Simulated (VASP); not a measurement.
**TaSe2 (TaSe2 monolayer): single point with PBE**

Slab: TaSe2 (TaSe2 monolayer), a slab with vacuum.

```
Ta Se
1.0
     3.47181    0.00000    0.00000
    -1.73590    3.00667    0.00000
     0.00000    0.00000   18.33028
Ta Se
1 2
Direct
  0.66667 0.33333 0.49954
  0.33333 0.66667 0.40916
  0.33333 0.66667 0.59084
```

```
Program                : VASP 6.6.1
Task                   : single point
Functional             : PBE
Potentials or basis    : VASP PAW PBE potentials, release 64 (Ta_pv, Se)
Cutoff                 : 520 eV
k mesh                 : 11 × 11 × 1
Occupations            : gaussian, width 0.02 eV
Spin                   : no spin polarisation
Dipole correction      : no
Further INCAR settings : ALGO = Normal; EDIFF = 1e-07; NBANDS = 18
```

```yaml
Largest_force: 0.247 eV/Å
Band_gap_on_the_k_mesh: none (metal or under the smearing width)
```

Forces on the atoms (eV/Å):
```
Ta   0.000  0.000  0.166
Se   0.000  0.000 -0.247
Se   0.000  0.000  0.081
```

Levels at points of the mesh, in eV from the Fermi level:
```csv
k point,band 7,band 8,band 9,band 10,band 11,band 12,band 13,band 14,band 15,band 16
"(0.00, 0.00, 0.00)",-1.98,-1.98,-1.52,-0.92,-0.92,0.73,3.17,3.17,3.31,3.31
```

Wall time 110 s on 1 thread of Intel(R) Xeon(R) Platinum 8259CL CPU @ 2.50GHz (Skylake/Cascade Lake) (shared host), peak memory 0.32 GiB.

Spin-orbit coupling is left out, which matters for the levels of Ta.
